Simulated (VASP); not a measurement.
# Be2Ag (Fd-3m) in VASP: single point with r2SCAN+rVV10

Aim: the single point of Be2Ag with r2SCAN+rVV10.

Everything below comes from runs of VASP 6.6.1. Logs are shortened: lines on timing, memory, paths and dates and some standing lists are left out, and cuts for length are marked.

## 1. The cell of the first run

Symmetry: Fd-3m, No. 227, cubic system. Conventional cell: a = 6.287 Å, b = 6.287 Å, c = 6.287 Å, α = 90.00°, β = 90.00°, γ = 90.00°. Within 3.4 Å of Ag (site symmetry -43m) lie 12 Be at 2.61 Å and 4 Ag at 2.72 Å. Within 2.9 Å of Be (site symmetry -3m) lie 6 Be at 2.22 Å and 6 Ag at 2.61 Å.

## 2. Single point, r2SCAN+rVV10, non-collinear spin, zero start, spin-orbit coupling

The input, POSCAR:

```
Be2Ag
1.0
    0.0000000000      3.1435000000      3.1435000000
    3.1435000000      0.0000000000      3.1435000000
    3.1435000000      3.1435000000      0.0000000000
Ag Be
2 4
Direct
    0.7500000000      0.7500000000      0.7500000000
    0.5000000000      0.5000000000      0.5000000000
    0.1250000000      0.6250000000      0.1250000000
    0.1250000000      0.1250000000      0.6250000000
    0.6250000000      0.1250000000      0.1250000000
    0.1250000000      0.1250000000      0.1250000000
```

The input, INCAR.step1:

```
PREC = Accurate ; ENCUT = 520
ISMEAR = 1 ; SIGMA = 0.1
LREAL = False ; LASPH = True
NELM = 150 ; MAGMOM = 0 0 0 0 0 0 0 0 0 0 0 0 0 0 0 0 0 0
LSORBIT = True ; GGA_COMPAT = False
LMAXMIX = 4 ; NBANDS = 46
GGA = PE ; ALGO = Normal
EDIFF = 1E-4 ; LWAVE = True
LCHARG = False
```

The input, INCAR.step2:

```
PREC = Accurate ; ENCUT = 520
EDIFF = 1E-7 ; ISMEAR = 1
SIGMA = 0.1 ; LREAL = False
LASPH = True ; NELM = 150
ALGO = Normal ; ISIF = 2
LWAVE = False ; LCHARG = False
MAGMOM = 0 0 0 0 0 0 0 0 0 0 0 0 0 0 0 0 0 0 ; LORBIT = 11
LSORBIT = True ; GGA_COMPAT = False
LORBMOM = True ; LMAXMIX = 4
METAGGA = R2SCAN ; LMIXTAU = True
LUSE_VDW = True ; IVDW_NL = 2
BPARAM = 11.95 ; CPARAM = 0.0093
NBANDS = 46 ; ISTART = 1
```

The input, KPOINTS:

```
regular mesh
0
Gamma
  7 7 7
```

Potentials or basis: VASP PAW PBE potentials, release 64 (Ag, Be).

On the command line:

```console
$ cat potpaw_PBE.64/Ag/POTCAR potpaw_PBE.64/Be/POTCAR > POTCAR
$ cp INCAR.step1 INCAR
$ mpirun -np 1 vasp_ncl > vasp.out
$ cp INCAR.step2 INCAR
$ mpirun -np 1 vasp_ncl > vasp.out
```

OUTCAR:

```text
PREC = Accurate
   ENCUT = 520
   EDIFF = 1E-7
   ISMEAR = 1
   LREAL = False
   LASPH = True
   NELM = 150
   ISIF = 2
   LORBIT = 11
   LSORBIT = True
   METAGGA = R2SCAN
   IVDW_NL = 2
   BPARAM = 11.95
   ISTART = 1

 ion  position               nearest neighbor table
   1  0.750  0.750  0.750-   3 2.61   4 2.61   5 2.61   3 2.61   5 2.61   6 2.61   4 2.61   5 2.61
                             6 2.61   3 2.61   4 2.61   6 2.61   2 2.72   2 2.72   2 2.72   2 2.72
   2  0.500  0.500  0.500-   3 2.61   4 2.61   6 2.61   4 2.61   5 2.61   6 2.61   3 2.61   5 2.61
                             6 2.61   3 2.61   4 2.61   5 2.61   1 2.72   1 2.72   1 2.72   1 2.72
   3  0.125  0.625  0.125-   6 2.22   4 2.22   4 2.22   5 2.22   6 2.22   5 2.22   1 2.61   1 2.61
                             2 2.61   1 2.61   2 2.61   2 2.61
   4  0.125  0.125  0.625-   6 2.22   3 2.22   5 2.22   6 2.22   3 2.22   5 2.22   1 2.61   2 2.61
                             2 2.61   1 2.61   2 2.61   1 2.61
   5  0.625  0.125  0.125-   6 2.22   4 2.22   3 2.22   3 2.22   4 2.22   6 2.22   1 2.61   2 2.61
                             1 2.61   2 2.61   1 2.61   2 2.61
   6  0.125  0.125  0.125-   3 2.22   4 2.22   5 2.22   4 2.22   3 2.22   5 2.22   2 2.61   1 2.61
                             2 2.61   1 2.61   2 2.61   1 2.61

  LATTYP: Found a face centered cubic cell.
 ALAT       =     6.2870000000

  Lattice vectors:

 A1 = (   0.0000000000,   3.1435000000,   3.1435000000)
 A2 = (   3.1435000000,   0.0000000000,   3.1435000000)
 A3 = (   3.1435000000,   3.1435000000,   0.0000000000)

Analysis of symmetry for initial positions (statically):
=====================================================================
 Subroutine PRICEL returns:
 Original cell was already a primitive cell.

 Routine SETGRP: Setting up the symmetry group for a
 face centered cubic supercell.

 Subroutine GETGRP returns: Found 48 space group operations
 (whereof 24 operations were pure point group operations)
 out of a pool of 48 trial point group operations.

The static configuration has the point symmetry T_d .
 The point group associated with its full space group is O_h .

Analysis of symmetry for dynamics (positions and initial velocities):
=====================================================================
 Subroutine PRICEL returns:
 Original cell was already a primitive cell.

 Routine SETGRP: Setting up the symmetry group for a
 face centered cubic supercell.

 Subroutine GETGRP returns: Found 48 space group operations
 (whereof 24 operations were pure point group operations)
 out of a pool of 48 trial point group operations.

The dynamic configuration has the point symmetry T_d .
 The point group associated with its full space group is O_h .

Analysis of structural, dynamic, and magnetic symmetry:
=====================================================================
 Subroutine PRICEL returns:
 Original cell was already a primitive cell.

 Routine SETGRP: Setting up the symmetry group for a
 face centered cubic supercell.

 Subroutine GETGRP returns: Found 48 space group operations
 (whereof 24 operations were pure point group operations)
 out of a pool of 48 trial point group operations.

The overall configuration has the point symmetry T_d .
 The point group associated with its full space group is O_h .

 Subroutine INISYM returns: Found 48 space group operations
 (whereof 24 operations are pure point group operations),
 and found     1 'primitive' translations

----------------------------------------------------------------------------------------

                                     Primitive cell

  volume of cell :      62.1256

  direct lattice vectors                    reciprocal lattice vectors
     0.000000000  3.143500000  3.143500000    -0.159058374  0.159058374  0.159058374
     3.143500000  0.000000000  3.143500000     0.159058374 -0.159058374  0.159058374
     3.143500000  3.143500000  0.000000000     0.159058374  0.159058374 -0.159058374

  length of vectors
     4.445580333  4.445580333  4.445580333     0.275497186  0.275497186  0.275497186

[... 152 lines left out ...]
      5       1.2877      1.00000
      6       1.2877      1.00000
[... 889 lines left out ...]
     41      17.0395      0.00000
     42      17.0395      0.00000
 [bands above 42 left out]

------------------------ aborting loop because EDIFF is reached ----------------------------------------

  FORCE on cell =-STRESS in cart. coord.  units (eV):
  Direction    XX          YY          ZZ          XY          YZ          ZX
  --------------------------------------------------------------------------------------
  -------------------------------------------------------------------------------------
  Total        2.1855200      2.1855200      2.1855200      0.0000000      0.0000000      0.0000000
  in kB       56.3631136     56.3631136     56.3631136      0.0000000      0.0000000      0.0000000
  external PRESSURE =      56.3631136 kB  Pullay stress =       0.0000000 kB

 VOLUME and BASIS-vectors are now :
 -----------------------------------------------------------------------------
  energy-cutoff  :      520.00
  volume of cell :       62.13
      direct lattice vectors                 reciprocal lattice vectors
     0.000000000  3.143500000  3.143500000    -0.159058374  0.159058374  0.159058374
     3.143500000  0.000000000  3.143500000     0.159058374 -0.159058374  0.159058374
     3.143500000  3.143500000  0.000000000     0.159058374  0.159058374 -0.159058374

 POSITION                                       TOTAL-FORCE (eV/Angst)
 -----------------------------------------------------------------------------------
      4.71525      4.71525      4.71525        -0.000000     -0.000000     -0.000000
      3.14350      3.14350      3.14350         0.000000      0.000000      0.000000
      2.35763      0.78587      2.35763        -0.000000      0.000000     -0.000000
      2.35763      2.35763      0.78587        -0.000000      0.000000     -0.000000
      0.78587      2.35763      2.35763        -0.000000      0.000000     -0.000000
      0.78587      0.78587      0.78587        -0.000000      0.000000     -0.000000
 -----------------------------------------------------------------------------------
    total drift:                                0.000000      0.000000      0.000000

  FREE ENERGIE OF THE ION-ELECTRON SYSTEM (eV)
  ---------------------------------------------------
  free  energy   TOTEN  =       -59.3032170490 eV

  energy  without entropy=      -59.3011239816  energy(sigma->0) =      -59.30251936

 orbital moment (x)

 # of ion     p       d       tot
 ----------------------------------------
  1         0.000   0.000   0.000
  2        -0.000   0.000   0.000
  3         0.000   0.000   0.000
  4         0.000   0.000   0.000
  5         0.000   0.000   0.000
  6        -0.000   0.000  -0.000
 ----------------------------------------
           -0.000   0.000   0.000

 orbital moment (y)

 # of ion     p       d       tot
 ----------------------------------------
  1        -0.000   0.000   0.000
  2        -0.000   0.000   0.000
  3         0.000   0.000   0.000
  4         0.000   0.000   0.000
  5        -0.000   0.000  -0.000
  6        -0.000   0.000  -0.000
 ----------------------------------------
           -0.000   0.000   0.000

 orbital moment (z)

 # of ion     p       d       tot
 ----------------------------------------
  1         0.000  -0.000  -0.000
  2         0.000  -0.000  -0.000
  3         0.000   0.000   0.000
  4         0.000   0.000   0.000
  5         0.000   0.000   0.000
  6         0.000   0.000   0.000
 ----------------------------------------
            0.000  -0.000  -0.000

 Spin-Orbit-Coupling matrix elements

 Ion:    1  E_soc:     -0.0623576
 l=   1
     0.0000000    -0.0032047    -0.0032047
    -0.0032047     0.0000000    -0.0032047
    -0.0032047    -0.0032047     0.0000000
 l=   2
     0.0000000    -0.0015290     0.0000000    -0.0015290    -0.0056592
    -0.0015290     0.0000000    -0.0042444    -0.0015290    -0.0014148
     0.0000000    -0.0042444     0.0000000    -0.0042444     0.0000000
    -0.0015290    -0.0015290    -0.0042444     0.0000000    -0.0014148
    -0.0056592    -0.0014148     0.0000000    -0.0014148     0.0000000
 l=   3
     0.0000000     0.0000000     0.0000000     0.0000000     0.0000000     0.0000000     0.0000000
     0.0000000     0.0000000     0.0000000     0.0000000     0.0000000     0.0000000     0.0000000
     0.0000000     0.0000000     0.0000000     0.0000000     0.0000000     0.0000000     0.0000000
     0.0000000     0.0000000     0.0000000     0.0000000     0.0000000     0.0000000     0.0000000
[... 89 lines left out ...]
 l=   2
     0.0000000     0.0000000     0.0000000     0.0000000     0.0000000
     0.0000000     0.0000000     0.0000000     0.0000000     0.0000000
     0.0000000     0.0000000     0.0000000     0.0000000     0.0000000
     0.0000000     0.0000000     0.0000000     0.0000000     0.0000000
     0.0000000     0.0000000     0.0000000     0.0000000     0.0000000
 l=   3
     0.0000000     0.0000000     0.0000000     0.0000000     0.0000000     0.0000000     0.0000000
     0.0000000     0.0000000     0.0000000     0.0000000     0.0000000     0.0000000     0.0000000
     0.0000000     0.0000000     0.0000000     0.0000000     0.0000000     0.0000000     0.0000000
     0.0000000     0.0000000     0.0000000     0.0000000     0.0000000     0.0000000     0.0000000
     0.0000000     0.0000000     0.0000000     0.0000000     0.0000000     0.0000000     0.0000000
     0.0000000     0.0000000     0.0000000     0.0000000     0.0000000     0.0000000     0.0000000
     0.0000000     0.0000000     0.0000000     0.0000000     0.0000000     0.0000000     0.0000000

 total charge

# of ion       s       p       d       tot
------------------------------------------
    1        0.490   0.592   9.050  10.133
    2        0.490   0.592   9.050  10.133
    3        0.397   0.677   0.000   1.074
    4        0.397   0.677   0.000   1.074
    5        0.397   0.677   0.000   1.074
    6        0.397   0.677   0.000   1.074
--------------------------------------------------
tot          2.567   3.894  18.100  24.561

 magnetization (x)

# of ion       s       p       d       tot
------------------------------------------
    1       -0.000   0.000  -0.000  -0.000
    2        0.000   0.000  -0.000  -0.000
    3        0.000   0.000   0.000   0.000
    4        0.000  -0.000   0.000  -0.000
    5        0.000  -0.000   0.000  -0.000
    6       -0.000   0.000   0.000   0.000
--------------------------------------------------
tot         -0.000   0.000  -0.000  -0.000

 magnetization (y)

# of ion       s       p       d       tot
------------------------------------------
    1       -0.000   0.000   0.000   0.000
    2        0.000   0.000   0.000   0.000
    3        0.000  -0.000   0.000  -0.000
    4        0.000  -0.000   0.000  -0.000
    5        0.000  -0.000   0.000  -0.000
    6       -0.000   0.000   0.000   0.000
--------------------------------------------------
tot         -0.000   0.000   0.000   0.000

 magnetization (z)

# of ion       s       p       d       tot
------------------------------------------
    1       -0.000   0.000   0.000   0.000
    2       -0.000   0.000   0.000   0.000
    3        0.000   0.000   0.000   0.000
    4        0.000   0.000   0.000   0.000
    5        0.000   0.000   0.000   0.000
    6        0.000   0.000   0.000   0.000
--------------------------------------------------
tot         -0.000   0.000   0.000   0.000
```

It took 18 min on 1 thread of Intel Xeon Platinum 8259CL at 2.50GHz (Skylake/Cascade Lake), shared host; peak memory 0.76 GiB.

What came out:

| Item | Value |
| --- | --- |
| Free energy | -59.3032 eV |
| Pressure | 5.6 GPa |
| Net moment | 0.00 μB per cell |
| Valence electrons inside the program's atomic spheres | Ag 10.13; Be 1.07 |

Moments on the atoms (μB; x, y, z):
```
Ag  0.00 0.00 0.00
Ag  0.00 0.00 0.00
Be  0.00 0.00 0.00
Be  0.00 0.00 0.00
Be  0.00 0.00 0.00
Be  0.00 0.00 0.00
```

Caveat: the cell stands under pressure; the PAW data sets were made with another functional, which shifts forces and pressure a little.
